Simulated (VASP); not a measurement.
# TaCuN2 (R-3m) in VASP: notebook, part 2 of 2

VASP 6.6.1. Earlier steps stand in the parts before.

## Step 4: Single point, PBEsol (biaxial strain in the a-b plane: +3.0 %, then relaxed in part)

Input file INCAR:

```
SYSTEM = TaCuN2
PREC = Accurate
ENCUT = 520
EDIFF = 1E-6
ISMEAR = 0
SIGMA = 0.02
LREAL = .False.
LASPH = .True.
NELM = 60
ALGO = Normal
ISIF = 2
LWAVE = .False.
LCHARG = .False.
GGA = PS
NBANDS = 60
```

Input file KPOINTS:

```
Automatic mesh
0
Gamma
  12 12 2
  0 0 0
```

Input file POSCAR:

```
TaCuN2
1.0
    3.2151910390      0.0000000000      0.0000000000
   -1.6075955195      2.7844371178      0.0000000000
    0.0000000000      0.0000000000     17.0657093208
Ta Cu N
3 3 6
Direct
    0.6666666667      0.3333333333      0.8333333333
    0.3333333333      0.6666666667      0.1666666667
    0.0000000000      0.0000000000      0.5000000000
    0.0000000000      0.0000000000      0.0000000000
    0.6666666667      0.3333333333      0.3333333333
    0.3333333333      0.6666666667      0.6666666667
    0.3333333333      0.6666666667      0.7738067685
    0.0000000000      0.0000000000      0.8928598981
    0.0000000000      0.0000000000      0.1071401019
    0.6666666667      0.3333333333      0.2261932315
    0.6666666667      0.3333333333      0.4404734352
    0.3333333333      0.6666666667      0.5595265648
```

Potentials or basis: VASP PAW PBE potentials, release 64 (Ta_pv, Cu, N).

Started as:

```sh
$ cat potpaw_PBE.64/Ta_pv/POTCAR potpaw_PBE.64/Cu/POTCAR potpaw_PBE.64/N/POTCAR > POTCAR
$ mpirun -np 1 vasp_std > vasp.out
```

OUTCAR:

```text
SYSTEM = TaCuN2
   PREC = Accurate
   ENCUT = 520
   EDIFF = 1E-6
   ISMEAR = 0
   LREAL = .False.
   LASPH = .True.
   NELM = 60
   ISIF = 2
   GGA = PS

 ion  position               nearest neighbor table
   1  0.667  0.333  0.833-   7 2.12   8 2.12   7 2.12   8 2.12   8 2.12   7 2.12
   2  0.333  0.667  0.167-  10 2.12   9 2.12  10 2.12   9 2.12   9 2.12  10 2.12
   3  0.000  0.000  0.500-  11 2.12  12 2.12  11 2.12  12 2.12  11 2.12  12 2.12
   4  0.000  0.000  0.000-   8 1.83   9 1.83
   5  0.667  0.333  0.333-  10 1.83  11 1.83
   6  0.333  0.667  0.667-   7 1.83  12 1.83
   7  0.333  0.667  0.774-   6 1.83   1 2.12   1 2.12   1 2.12
   8  0.000  0.000  0.893-   4 1.83   1 2.12   1 2.12   1 2.12
   9  0.000  0.000  0.107-   4 1.83   2 2.12   2 2.12   2 2.12
  10  0.667  0.333  0.226-   5 1.83   2 2.12   2 2.12   2 2.12
  11  0.667  0.333  0.440-   5 1.83   3 2.12   3 2.12   3 2.12
  12  0.333  0.667  0.560-   6 1.83   3 2.12   3 2.12   3 2.12

  LATTYP: Found a hexagonal cell.
 ALAT       =     3.2151910390
 C/A-ratio  =     5.3078368015

  Lattice vectors:

 A1 = (   3.2151910390,   0.0000000000,   0.0000000000)
 A2 = (  -1.6075955195,   2.7844371178,   0.0000000000)
 A3 = (   0.0000000000,   0.0000000000,  17.0657093208)

Analysis of symmetry for initial positions (statically):
=====================================================================
 Subroutine PRICEL returns following result:

  LATTYP: Found a trigonal (rhomboedric) cell.
 ALAT       =     5.9837817381
 COS(alpha) =     0.8556449165

  Lattice vectors:

 A1 = (   1.6075955198,  -0.9281457061,  -5.6885697747)
 A2 = (  -1.6075955201,  -0.9281457056,  -5.6885697713)
 A3 = (   0.0000000003,   1.8562914117,  -5.6885697747)

   3 primitive cells build up your supercell.

 Routine SETGRP: Setting up the symmetry group for a
[... 162 lines left out ...]
   AEXX    =    0.0000 exact exchange contribution
   IVDW    =     0    specifies the selected vdW correction
   LEPSILON=     F    determine dielectric tensor
   LRPA    =     F    only Hartree local field effects (RPA)
 non-spin polarized calculation
 Gauss-broadening in eV      SIGMA  =   0.02
  energy-cutoff  :      520.00
  volume of cell :      152.78
 maximum number of plane-waves:      4170
 NGX is ok and might be reduce to    24
   NGX = 11   NGY = 11   NGZ = 63

 number of electron      96.0000067 magnetization

 Free energy of the ion-electron system (eV)
  ---------------------------------------------------
  ext. energy  EPLUGINS =         0.00000000
  ---------------------------------------------------
  free energy    TOTEN  =      -109.16188573 eV

  energy without entropy =     -109.16188573  energy(sigma->0) =     -109.16188573

 E-fermi :   4.9588     XC(G=0): -11.5976

 val. band max:        4.8538359370   @ k =   0.0000   0.0000   0.5000
 cond. band min:       5.3675939829   @ k =   0.5000   0.0000   0.5000
 fundamental gap:      0.5137580459
 Fermi energy:         4.9587521100

 k-point     1 :       0.0000    0.0000    0.0000
  band No.  band energies     occupation
      1     -30.7579      2.00000
      2     -30.7579      2.00000
      3     -30.7576      2.00000
      4     -30.4726      2.00000
      5     -30.4726      2.00000
      6     -30.4726      2.00000
[... 1501 lines left out ...]
     59       8.5727      0.00000
     60       8.9517      0.00000

 [... further k-points ...]

------------------------ aborting loop because EDIFF is reached ----------------------------------------

  FORCE on cell =-STRESS in cart. coord.  units (eV):
  Direction    XX          YY          ZZ          XY          YZ          ZX
  --------------------------------------------------------------------------------------
  -------------------------------------------------------------------------------------
  Total       -9.8412687     -9.8412687      0.9610732     -0.0000000      0.0000000     -0.0000000
  in kB     -103.2031922   -103.2031922     10.0785605     -0.0000000      0.0000000     -0.0000000
  external PRESSURE =     -65.4426080 kB  Pullay stress =       0.0000000 kB

 VOLUME and BASIS-vectors are now :
 -----------------------------------------------------------------------------
  energy-cutoff  :      520.00
  volume of cell :      152.78
      direct lattice vectors                 reciprocal lattice vectors
     3.215191039  0.000000000  0.000000000     0.311023509  0.179569507  0.000000000
    -1.607595520  2.784437118  0.000000000     0.000000000  0.359139014  0.000000000
     0.000000000  0.000000000 17.065709321     0.000000000  0.000000000  0.058597037

 POSITION                                       TOTAL-FORCE (eV/Angst)
 -----------------------------------------------------------------------------------
      1.60760      0.92815     14.22142         0.000000      0.000000      0.000000
     -0.00000      1.85629      2.84428         0.000000      0.000000      0.000000
      0.00000      0.00000      8.53285         0.000000      0.000000      0.000000
      0.00000      0.00000      0.00000         0.000000      0.000000      0.000000
      1.60760      0.92815      5.68857         0.000000     -0.000000      0.000000
     -0.00000      1.85629     11.37714         0.000000      0.000000      0.000000
     -0.00000      1.85629     13.20556         0.000000      0.000000     -0.000574
      0.00000      0.00000     15.23729        -0.000000     -0.000000      0.000574
      0.00000      0.00000      1.82842         0.000000      0.000000     -0.000574
      1.60760      0.92815      3.86015        -0.000000     -0.000000      0.000574
      1.60760      0.92815      7.51699         0.000000      0.000000     -0.000574
     -0.00000      1.85629      9.54872        -0.000000     -0.000000      0.000574
 -----------------------------------------------------------------------------------
    total drift:                               -0.000000      0.000000      0.000000

  FREE ENERGIE OF THE ION-ELECTRON SYSTEM (eV)
  ---------------------------------------------------
  free  energy   TOTEN  =      -109.1618857320 eV

  energy  without entropy=     -109.1618857320  energy(sigma->0) =     -109.16188573
```

Wall time 6.2 min (1 thread of Intel Xeon Platinum 8488C (Sapphire Rapids), shared host); peak memory 0.44 GiB.

Results:

```yaml
Free_energy: -109.1619 eV
Pressure: -6.5 GPa
Band_gap_on_the_k_mesh: 0.51 eV
```

Caveat: the cell differs from its parent crystal (biaxial strain in the a-b plane: +3.0 %, then relaxed in part); the stress differs along the axes, from -10 to 1 GPa; the PAW data sets were made with another functional, which shifts forces and pressure a little; spin-orbit coupling is left out, which moves the levels of the heavy elements. A k mesh can miss the band edges.

## Step 5: The runs side by side

| cell | gap on the mesh (eV) | pressure (GPa) | largest force (eV/Å) |
| --- | --- | --- | --- |
| a = 3.122, b = 3.122, c = 17.343 Å, angles 90.0, 90.0, 120.0°, 12 atoms, atomic positions A | 0.37 | 0.7 | 0.01 |
| a = 3.215, b = 3.215, c = 17.030 Å, angles 90.0, 90.0, 120.0°, 12 atoms, atomic positions B | 0.46 | -6.4 | 0.30 |
| a = 3.215, b = 3.215, c = 17.066 Å, angles 90.0, 90.0, 120.0°, 12 atoms, atomic positions C | 0.51 | -6.5 | - |

Alike in all rows: task single point; level PBEsol; potentials or basis VASP PAW PBE potentials, release 64 (Ta_pv, Cu, N); no spin polarisation; k mesh 12 × 12 × 2; cutoff (eV) 520; smearing gaussian 0.02 eV.

Caveats: the PAW data sets were made with another functional, which shifts forces and pressure a little; spin-orbit coupling is left out, which moves the levels of the heavy elements; the stress differs along the axes, from -11 to 2 GPa (at least some runs); the stress differs along the axes, from -10 to 1 GPa (at least some runs).

Total energies depend on the potentials used, so only differences within one code and one set of settings carry meaning.
